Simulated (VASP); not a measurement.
# Ta23O59F (a cell with a defect) in VASP: single point with PBEsol

Aim: the single point of Ta23O59F (a cell with a defect) with PBEsol.

Everything below comes from runs of VASP 6.6.1. Logs are shortened: lines on timing, memory, paths and dates and some standing lists are left out, and cuts for length are marked.

## 1. The cell of the first run

The cell holds a defect, 83 atoms: a = 13.272 Å, b = 13.272 Å, c = 10.709 Å, α = 90.00°, β = 90.00°, γ = 50.89°.

## 2. Single point, PBEsol

Contents of INCAR:

```
SYSTEM = Ta23O59F
  PREC = Accurate
  ENCUT = 520
  EDIFF = 1E-6
  ISMEAR = -1
  SIGMA = 0.01
  LREAL = Auto
  LASPH = .TRUE.
  NELM = 120
  ALGO = Normal
  ISIF = 2
  LWAVE = .FALSE.
  LCHARG = .FALSE.
  GGA = PS
  NBANDS = 354
  NELECT = 618.0
  GGA_COMPAT = .FALSE.
```

Contents of KPOINTS:

```
regular mesh
0
G
  1 1 1
  0 0 0
```

Contents of POSCAR:

```
Ta23O59F
1.0
    5.7020527302     11.9846651819      0.0000000000
   -5.7020527302     11.9846651819      0.0000000000
    0.0000000000      0.0000000000     10.7090543042
Ta O F
23 59 1
Direct
    0.0115926804      0.8459438730      0.1635733073
    0.4435088865      0.4130934947      0.1672541222
    0.4712206385      0.6809353092      0.1621343217
    1.0444380540      0.1060649060      0.1675453660
    0.0916263786      0.5297952881      0.1589865156
    0.6517070032      1.0414203583      0.1729121832
    0.3908612293      0.0004224718      0.1629016884
    0.8381248524      0.4775908689      0.1763060906
    0.0403567880      0.7967702196      0.4999919219
    0.4153001441      0.3926383653      0.4999848788
    1.0796879249      0.0586053864      0.4999876791
    0.1382515729      0.4854235856      0.4999884603
    0.6683928874      1.0216527527      0.4999918283
    0.4063251670     -0.0156207834      0.4999948180
    0.8971597725      0.4220196063      0.4999841322
    0.0115985810      0.8459417988      0.8364072030
    0.4435156832      0.4130925675      0.8327201179
    0.4712319010      0.6809317272      0.8378311710
    1.0444448853      0.1060625254      0.8324335440
    0.0916386066      0.5297889026      0.8409844603
    0.6517129013      1.0414197838      0.8270724385
    0.3908646142      0.0004256255      0.8370811847
    0.8381355377      0.4775890106      0.8236634569
    0.0829107847      0.7817219486     -0.0000107700
    0.4992137342      0.3510915167     -0.0000113903
    0.3907655301      0.7406539270     -0.0000187753
    0.9761573436      0.1487484919     -0.0000149389
    0.1549670355      0.4441841186     -0.0000129953
    0.6845194595      0.9978317605     -0.0000076148
    0.3382692551      0.0809723383     -0.0000074160
    0.8125327695      0.5032428243     -0.0000140678
   -0.0110070768      0.7068848611      0.1520551545
    0.5531237840      0.2163629437      0.1957756647
    0.4886351770      0.8260483189      0.1485698614
    0.9333996264      0.3003269522      0.1863955198
    0.2696905272      0.4998332985      0.1557283266
    0.8358024981      0.9811659902      0.1662298714
    0.2085893910      0.0518527437      0.1605517067
    0.6579440171      0.5648394164      0.1957401529
    0.0633635530     -0.0490301251      0.1541964751
    0.4754904559      0.5299303931      0.1477442386
   -0.0433652739      0.5175744557      0.1577068755
    0.5235580435      0.0188183484      0.1651347443
    0.0814758461      0.7743842542      0.3219919253
    0.4732807610      0.4068589979      0.3464304164
    0.3607641185      0.7582293425      0.2847408487
    1.0005825825      0.1092460657      0.3377264797
    0.1507489492      0.4621290052      0.3180309841
    0.7067548193      0.9579358869      0.3308212742
    0.3509420627      0.0543366608      0.3307073102
    0.8386010682      0.5152834445      0.3506594471
    0.0087100174      0.6690280581      0.4999965397
    0.5893797379      0.1936024012      0.4999909537
    0.5257850329      0.8171523964      0.4999999390
    1.0155852032      0.2430051541      0.4999739638
    0.3268870796      0.3259847531      0.4999788774
    0.8654723008      0.9319005211      0.4999964163
    0.2483532859     -0.0084689023      0.4999934079
    0.0904374208     -0.0915577735      0.4999851799
    0.2484497343      0.5585074931      0.4999815901
    0.0411625881      0.4281388972      0.4999912106
    0.5227641731      0.0289811265      0.4999925496
    0.0814855025      0.7743848082      0.6779847923
    0.4732742759      0.4068589333      0.6535440233
    0.3607838810      0.7582116499      0.7152171666
    1.0005887896      0.1092491678      0.6622459740
    0.1507740519      0.4621046960      0.6819467344
    0.7067521063      0.9579369166      0.6691633471
    0.3509339408      0.0543511576      0.6692789536
    0.8386010665      0.5152815767      0.6493112361
   -0.0109962765      0.7068789476      0.8479051897
    0.5531428601      0.2163594282      0.8042036120
    0.4886396509      0.8260483522      0.8514004955
    0.9334183044      0.3003237911      0.8135784221
    0.2696956977      0.4998343820      0.8442476724
    0.8358064768      0.9811615543      0.8337581070
    0.2085971267      0.0518436803      0.8394363558
    0.6579520342      0.5648345399      0.8042312530
    0.0633709084     -0.0490324482      0.8457699811
    0.4755031519      0.5299232895      0.8522280125
   -0.0433628218      0.5175777902      0.8422630577
    0.5235545869      0.0188278435      0.8348501893
    0.7551177416      0.4165724942      0.4999901130
```

Potentials or basis: VASP PAW PBE potentials, release 64 (Ta_pv, O, F).

The run is started by

```sh
> cat potpaw_PBE.64/Ta_pv/POTCAR potpaw_PBE.64/O/POTCAR potpaw_PBE.64/F/POTCAR > POTCAR
> mpirun -np 1 vasp_gam > vasp.out
```

OUTCAR:

```text
SYSTEM = Ta23O59F
   PREC = Accurate
   ENCUT = 520
   EDIFF = 1E-6
   ISMEAR = -1
   LREAL = Auto
   LASPH = .TRUE.
   NELM = 120
   ISIF = 2
   GGA = PS
   NELECT = 618.0

 ion  position               nearest neighbor table
   1  0.012  0.846  0.164-  37 1.84  44 1.88  40 1.91  24 1.92  32 2.05  16 3.50
   2  0.444  0.413  0.167-  36 1.82  41 1.86  25 1.91  45 1.95  33 2.06  17 3.58
   3  0.471  0.681  0.162-  46 1.74  26 1.93  39 1.96  41 1.97  34 2.08  18 3.47
   4  0.044  0.106  0.168-  38 1.81  47 1.91  40 1.92  27 1.93  35 2.02  19 3.59  11 3.59
   5  0.092  0.530  0.159-  32 1.83  48 1.85  42 1.90  28 1.92  36 2.14  20 3.41
   6  0.652  0.041  0.173-  33 1.82  49 1.90  43 1.91  29 1.91  37 2.04  13 3.51
   7  0.391  0.000  0.163-  34 1.81  50 1.88  43 1.92  30 1.93  38 2.06  22 3.49
   8  0.838  0.478  0.176-  35 1.84  39 1.90  31 1.91  51 1.93  42 1.96  15 3.53
   9  0.040  0.797  0.500-  57 1.83  63 1.95  44 1.95  59 1.97  52 1.99  60 2.57  12 3.46
  10  0.415  0.393  0.500-  56 1.86  45 1.87  64 1.87  60 1.90  53 2.15  12 3.05
  11  0.080  0.059  0.500-  58 1.81  59 1.91  66 1.92  47 1.92  55 2.02   4 3.59  19 3.59
  12  0.138  0.485  0.500-  61 1.86  52 1.90  48 1.96  67 1.96  56 2.02  60 2.21  10 3.05   9 3.46

  13  0.668  0.022  0.500-  53 1.81  62 1.87  49 1.93  68 1.93  57 2.08   6 3.51  21 3.51
  14  0.406  0.984  0.500-  54 1.73  50 1.96  69 1.96  62 1.97  58 2.04
  15  0.897  0.422  0.500-  55 1.84  51 1.87  70 1.87  83 1.93  61 1.96  23 3.53   8 3.53
  16  0.012  0.846  0.836-  76 1.84  63 1.88  79 1.91  24 1.92  71 2.05   1 3.50
  17  0.444  0.413  0.833-  75 1.82  80 1.86  25 1.91  64 1.95  72 2.06   2 3.58
  18  0.471  0.681  0.838-  65 1.74  26 1.93  78 1.96  80 1.97  73 2.08   3 3.47
  19  0.044  0.106  0.832-  77 1.81  66 1.91  79 1.92  27 1.93  74 2.02   4 3.59  11 3.59
  20  0.092  0.530  0.841-  71 1.83  67 1.85  81 1.90  28 1.92  75 2.14   5 3.41
  21  0.652  0.041  0.827-  72 1.82  68 1.90  82 1.91  29 1.91  76 2.04  13 3.51
  22  0.391  0.000  0.837-  73 1.81  69 1.88  82 1.92  30 1.93  77 2.06   7 3.49
  23  0.838  0.478  0.824-  74 1.84  78 1.90  31 1.91  70 1.93  81 1.96  15 3.53
  24  0.083  0.782  1.000-  16 1.92   1 1.92
  25  0.499  0.351  1.000-   2 1.91  17 1.91
  26  0.391  0.741  1.000-   3 1.93  18 1.93
  27  0.976  0.149  1.000-  19 1.93   4 1.93
  28  0.155  0.444  1.000-  20 1.92   5 1.92
  29  0.685  0.998  1.000-  21 1.91   6 1.91
[... 15 lines left out ...]
  45  0.473  0.407  0.346-  10 1.87   2 1.95
  46  0.361  0.758  0.285-   3 1.74
  47  0.001  0.109  0.338-   4 1.91  11 1.92
  48  0.151  0.462  0.318-   5 1.85  12 1.96
  49  0.707  0.958  0.331-   6 1.90  13 1.93
  50  0.351  0.054  0.331-   7 1.88  14 1.96
  51  0.839  0.515  0.351-  15 1.87   8 1.93
  52  0.009  0.669  0.500-  12 1.90   9 1.99
  53  0.589  0.194  0.500-  13 1.81  10 2.15
  54  0.526  0.817  0.500-  14 1.73
  55  0.016  0.243  0.500-  15 1.84  11 2.02
  56  0.327  0.326  0.500-  10 1.86  12 2.02
  57  0.865  0.932  0.500-   9 1.83  13 2.08
  58  0.248  0.992  0.500-  11 1.81  14 2.04
  59  0.090  0.908  0.500-  11 1.91   9 1.97
  60  0.248  0.559  0.500-  10 1.90  12 2.21   9 2.57
  61  0.041  0.428  0.500-  12 1.86  15 1.96
  62  0.523  0.029  0.500-  13 1.87  14 1.97
  63  0.081  0.774  0.678-  16 1.88   9 1.95
  64  0.473  0.407  0.654-  10 1.87  17 1.95
  65  0.361  0.758  0.715-  18 1.74
  66  0.001  0.109  0.662-  19 1.91  11 1.92
  67  0.151  0.462  0.682-  20 1.85  12 1.96
  68  0.707  0.958  0.669-  21 1.90  13 1.93
  69  0.351  0.054  0.669-  22 1.88  14 1.96
  70  0.839  0.515  0.649-  15 1.87  23 1.93
  71  0.989  0.707  0.848-  20 1.83  16 2.05
[... 9 lines left out ...]
  81  0.957  0.518  0.842-  20 1.90  23 1.96
  82  0.524  0.019  0.835-  21 1.91  22 1.92
  83  0.755  0.417  0.500-  15 1.93

  LATTYP: Found a base centered orthorhombic cell.
 ALAT       =    11.4041054604
 B/A-ratio  =     2.1018159159
 C/A-ratio  =     0.9390525492

  Lattice vectors:

 A1 = (   5.7020527302, -11.9846651819,   0.0000000000)
 A2 = (   5.7020527302,  11.9846651819,   0.0000000000)
 A3 = (   0.0000000000,   0.0000000000,  10.7090543042)

Analysis of symmetry for initial positions (statically):
[... 244 lines left out ...]
  0.000000  0.000000  0.000000      1.000000
   k-points           NKPTS =      1   k-points in BZ     NKDIM =      1   number of bands    NBANDS=    354
   number of dos      NEDOS =    301   number of ions     NIONS =     83
   total plane-waves  NPLWV = 800000
   dimension x,y,z NGX =   100 NGY =  100 NGZ =   80
   dimension x,y,z NGXF=   200 NGYF=  200 NGZF=  160
   ions per type =              23  59   1
   NGX,Y,Z   is equivalent  to a cutoff of  12.53, 12.53, 12.42 a.u.
   NGXF,Y,Z  is equivalent  to a cutoff of  25.05, 25.05, 24.84 a.u.
 SYSTEM =  Ta23O59F
   PREC   = accura    normal or accurate (medium, high low for compatibility)
   ISTART =      0    job   : 0-new  1-cont  2-samecut
   ICHARG =      2    charge: 1-file 2-atom 10-const
   ISPIN  =      1    spin polarized calculation?
   LNONCOLLINEAR =      F non collinear calculations
   LSORBIT =      F    spin-orbit coupling
   LASPH  =      T    aspherical Exc in radial PAW
   ENCUT  =  520.0 eV  38.22 Ry    6.18 a.u.  24.68 24.68 19.91*2*pi/ulx,y,z
   NELM   =    120;   NELMIN=  2; NELMDL= -5     # of ELM steps
   EDIFF  = 0.1E-05   stopping-criterion for ELM
   LREAL  =      T    real-space projection
   EDIFFG = 0.1E-04   stopping-criterion for IOM
   NSW    =      0    number of steps for IOM
   IBRION =     -1    ionic relax: 0-MD 1-quasi-New 2-CG
   NFREE  =      0    steps in history (QN), initial steepest desc. (CG)
   ISIF   =      2    stress and relaxation
   ISYM   =      2    0-nonsym 1-usesym 2-fastsym
   POTIM  = 0.5000    time-step for ionic-motion
   TEBEG  =    0.0;   TEEND  =   0.0 temperature during run
   PSTRESS=    0.0 pullay stress
   NELECT =     618.0000    total number of electrons
   NUPDOWN=      -1.0000    fix difference up-down
   EMIN   =  10.00;   EMAX   =-10.00  energy-range for DOS
   EFERMI =   0.00;   METHOD = LEGACY
   ISMEAR =    -1;   SIGMA  =   0.01  broadening in eV -4-tet -1-fermi 0-gaus
   EFERMI_NEDOS =   21; number of points for ismear=-14 and -15
   IALGO  =     38    algorithm
   IMIX   =      4    mixing-type and parameters
     AMIX     =   0.40;   BMIX     =  1.00
     AMIX_MAG =   1.60;   BMIX_MAG =  1.00
  volume/ion in A,a.u.               =      17.63       119.00
  Fermi-wavevector in a.u.,A,eV,Ry     =   1.228169  2.320903 20.523026  1.508400
  Thomas-Fermi vector in A             =   2.363105
   LORBIT       =      0    0 simple, 1 ext, 2 COOP (PROOUT), +10 PAW based schemes
   GGA     = PS    functional components
   LHFCALC =     F    Hartree Fock is set to
   AEXX    =    0.0000 exact exchange contribution
   IVDW    =     0    specifies the selected vdW correction
   LEPSILON=     F    determine dielectric tensor
   LRPA    =     F    only Hartree local field effects (RPA)
 non-spin polarized calculation
  energy-cutoff  :      520.00
  volume of cell :     1463.65
 maximum number of plane-waves:     19728
 NGX is ok and might be reduce to    98
   NGX = 49   NGY = 49   NGZ = 39

 number of electron     617.9999946 magnetization

 Free energy of the ion-electron system (eV)
  ---------------------------------------------------
  ext. energy  EPLUGINS =         0.00000000
  ---------------------------------------------------
  free energy    TOTEN  =      -818.60586716 eV

  energy without entropy =     -818.60586716  energy(sigma->0) =     -818.60586716

 E-fermi :  -0.6216     XC(G=0):  -8.6236

 val. band max:       -0.9573268882   @ k =   0.0000   0.0000   0.0000
 cond. band min:       2.2017234141   @ k =   0.0000   0.0000   0.0000
 fundamental gap:      3.1590503023
 Fermi energy:        -0.6215666236

 k-point     1 :       0.0000    0.0000    0.0000
  band No.  band energies     occupation
      1     -35.3036      2.00000
      2     -35.2920      2.00000
      3     -35.2830      2.00000
      4     -35.2767      2.00000
      5     -35.2119      2.00000
      6     -35.2038      2.00000
[... 313 lines left out ...]
    320       3.1363      0.00000
    321       3.2433      0.00000
 [bands above 321 left out]

------------------------ aborting loop because EDIFF is reached ----------------------------------------

  FORCE on cell =-STRESS in cart. coord.  units (eV):
  Direction    XX          YY          ZZ          XY          YZ          ZX
  --------------------------------------------------------------------------------------
  -------------------------------------------------------------------------------------
  Total       19.3165482     28.9179558     68.0545598     -2.0398836     -0.0008673     -0.0000952
  in kB       21.1447158     31.6548252     74.4954178     -2.2329434     -0.0009493     -0.0001042
  external PRESSURE =      42.4316530 kB  Pullay stress =       0.0000000 kB

 VOLUME and BASIS-vectors are now :
 -----------------------------------------------------------------------------
  energy-cutoff  :      520.00
  volume of cell :     1463.65
      direct lattice vectors                 reciprocal lattice vectors
     5.702052730 11.984665182  0.000000000     0.087687719  0.041719981  0.000000000
    -5.702052730 11.984665182  0.000000000    -0.087687719  0.041719981  0.000000000
     0.000000000  0.000000000 10.709054304     0.000000000  0.000000000  0.093378927

 POSITION                                       TOTAL-FORCE (eV/Angst)
 -----------------------------------------------------------------------------------
     -4.75751     10.27729      1.75172         0.078089     -0.015508     -0.033910
      0.17343     10.26609      1.79113         0.154919     -0.019940      0.042697
     -1.19580     13.80820      1.73631         0.266179      0.103066     -0.242704
     -0.35140      1.80373      1.79425        -0.127046     -0.040675     -0.003986
     -2.49846      7.44753      1.70260         0.099069      0.004933     -0.051231
      3.47989      8.30690      1.85173         0.086247      0.006104     -0.022018
[... 75 lines left out ...]
      2.87798      6.50027      8.94046        -0.008490     -0.030127      0.001427
      1.93040     14.04232      5.35442        -0.062197     -0.163348     -0.000142
 -----------------------------------------------------------------------------------
    total drift:                               -0.000804      0.014932      0.000342

  FREE ENERGIE OF THE ION-ELECTRON SYSTEM (eV)
  ---------------------------------------------------
  free  energy   TOTEN  =      -818.6058671576 eV

  energy  without entropy=     -818.6058671576  energy(sigma->0) =     -818.60586716
```

It took 30 min on 1 thread of Intel Xeon 8259CL, shared host; peak memory 1.5 GiB.

Results:

- Free energy: -818.6059 eV
- Largest force: 0.492 eV/Å

Forces on the atoms (eV/Å):
```
Ta   0.078 -0.016 -0.034
Ta   0.155 -0.020  0.043
Ta   0.266  0.103 -0.243
Ta  -0.127 -0.041 -0.004
Ta   0.099  0.005 -0.051
Ta   0.086  0.006 -0.022
Ta  -0.134  0.049 -0.033
Ta  -0.058  0.056 -0.018
Ta   0.155  0.031  0.000
Ta   0.130  0.096 -0.001
Ta  -0.110 -0.060  0.000
Ta   0.058  0.043  0.000
Ta   0.171 -0.009  0.000
Ta  -0.423  0.103  0.000
Ta  -0.017  0.083  0.000
Ta   0.078 -0.015  0.033
Ta   0.155 -0.020 -0.042
Ta   0.266  0.103  0.243
Ta  -0.127 -0.041  0.003
Ta   0.099  0.005  0.051
Ta   0.086  0.006  0.022
Ta  -0.134  0.048  0.034
Ta  -0.058  0.055  0.019
O    0.094 -0.002  0.000
O    0.073 -0.017  0.000
O   -0.117 -0.033  0.000
O   -0.073 -0.034  0.001
O    0.115 -0.026  0.000
O    0.062 -0.019  0.000
O   -0.092  0.035  0.000
O   -0.020 -0.004  0.000
O   -0.168  0.056 -0.011
O   -0.130  0.076  0.030
O    0.186 -0.090 -0.016
O    0.107 -0.070  0.012
O   -0.168 -0.104 -0.020
O   -0.144 -0.004  0.006
O    0.130  0.126 -0.009
O   -0.029 -0.031  0.030
O    0.045  0.023 -0.011
O   -0.029  0.108 -0.023
O   -0.028 -0.024 -0.010
O   -0.009 -0.030 -0.001
O    0.077  0.009  0.060
O    0.023  0.081 -0.042
O   -0.296 -0.109  0.357
O   -0.061 -0.046  0.019
O    0.073 -0.013  0.095
O    0.091 -0.040  0.024
O   -0.064  0.017  0.071
O   -0.075  0.062 -0.023
O   -0.107 -0.032  0.000
O   -0.163  0.138  0.000
O    0.464 -0.162  0.000
O    0.137 -0.029  0.000
O    0.082 -0.200  0.000
O   -0.147 -0.020  0.000
O    0.170  0.127 -0.001
O    0.043 -0.025  0.000
O   -0.173  0.045  0.000
O    0.011 -0.081  0.000
O   -0.055 -0.057  0.000
O    0.077  0.008 -0.059
O    0.022  0.081  0.042
O   -0.296 -0.109 -0.357
O   -0.061 -0.046 -0.018
O    0.073 -0.012 -0.096
O    0.091 -0.040 -0.024
O   -0.064  0.017 -0.071
O   -0.075  0.062  0.023
O   -0.167  0.056  0.011
O   -0.130  0.075 -0.030
O    0.185 -0.090  0.016
O    0.107 -0.069 -0.012
O   -0.168 -0.104  0.020
O   -0.143 -0.004 -0.006
O    0.130  0.126  0.009
O   -0.028 -0.031 -0.030
O    0.045  0.023  0.011
O   -0.029  0.108  0.023
O   -0.027 -0.024  0.010
O   -0.008 -0.030  0.001
F   -0.062 -0.163  0.000
```

Levels at points of the mesh, in eV from the Fermi level:
```csv
k point,band 305,band 306,band 307,band 308,band 309,band 310,band 311,band 312,band 313,band 314
"(0.00, 0.00, 0.00)",-0.50,-0.45,-0.37,-0.35,-0.34,2.82,2.90,3.01,3.06,3.15
```

Caveat: the k points lie up to 0.61 Å⁻¹ apart; the cell carries a net charge on a neutralising background, which shifts energy and pressure; the cell is charged against a uniform background, so pressure and absolute levels hang on convention; the PAW data sets were made with another functional, which shifts forces and pressure a little; spin-orbit coupling is left out, which moves the levels of the heavy elements.
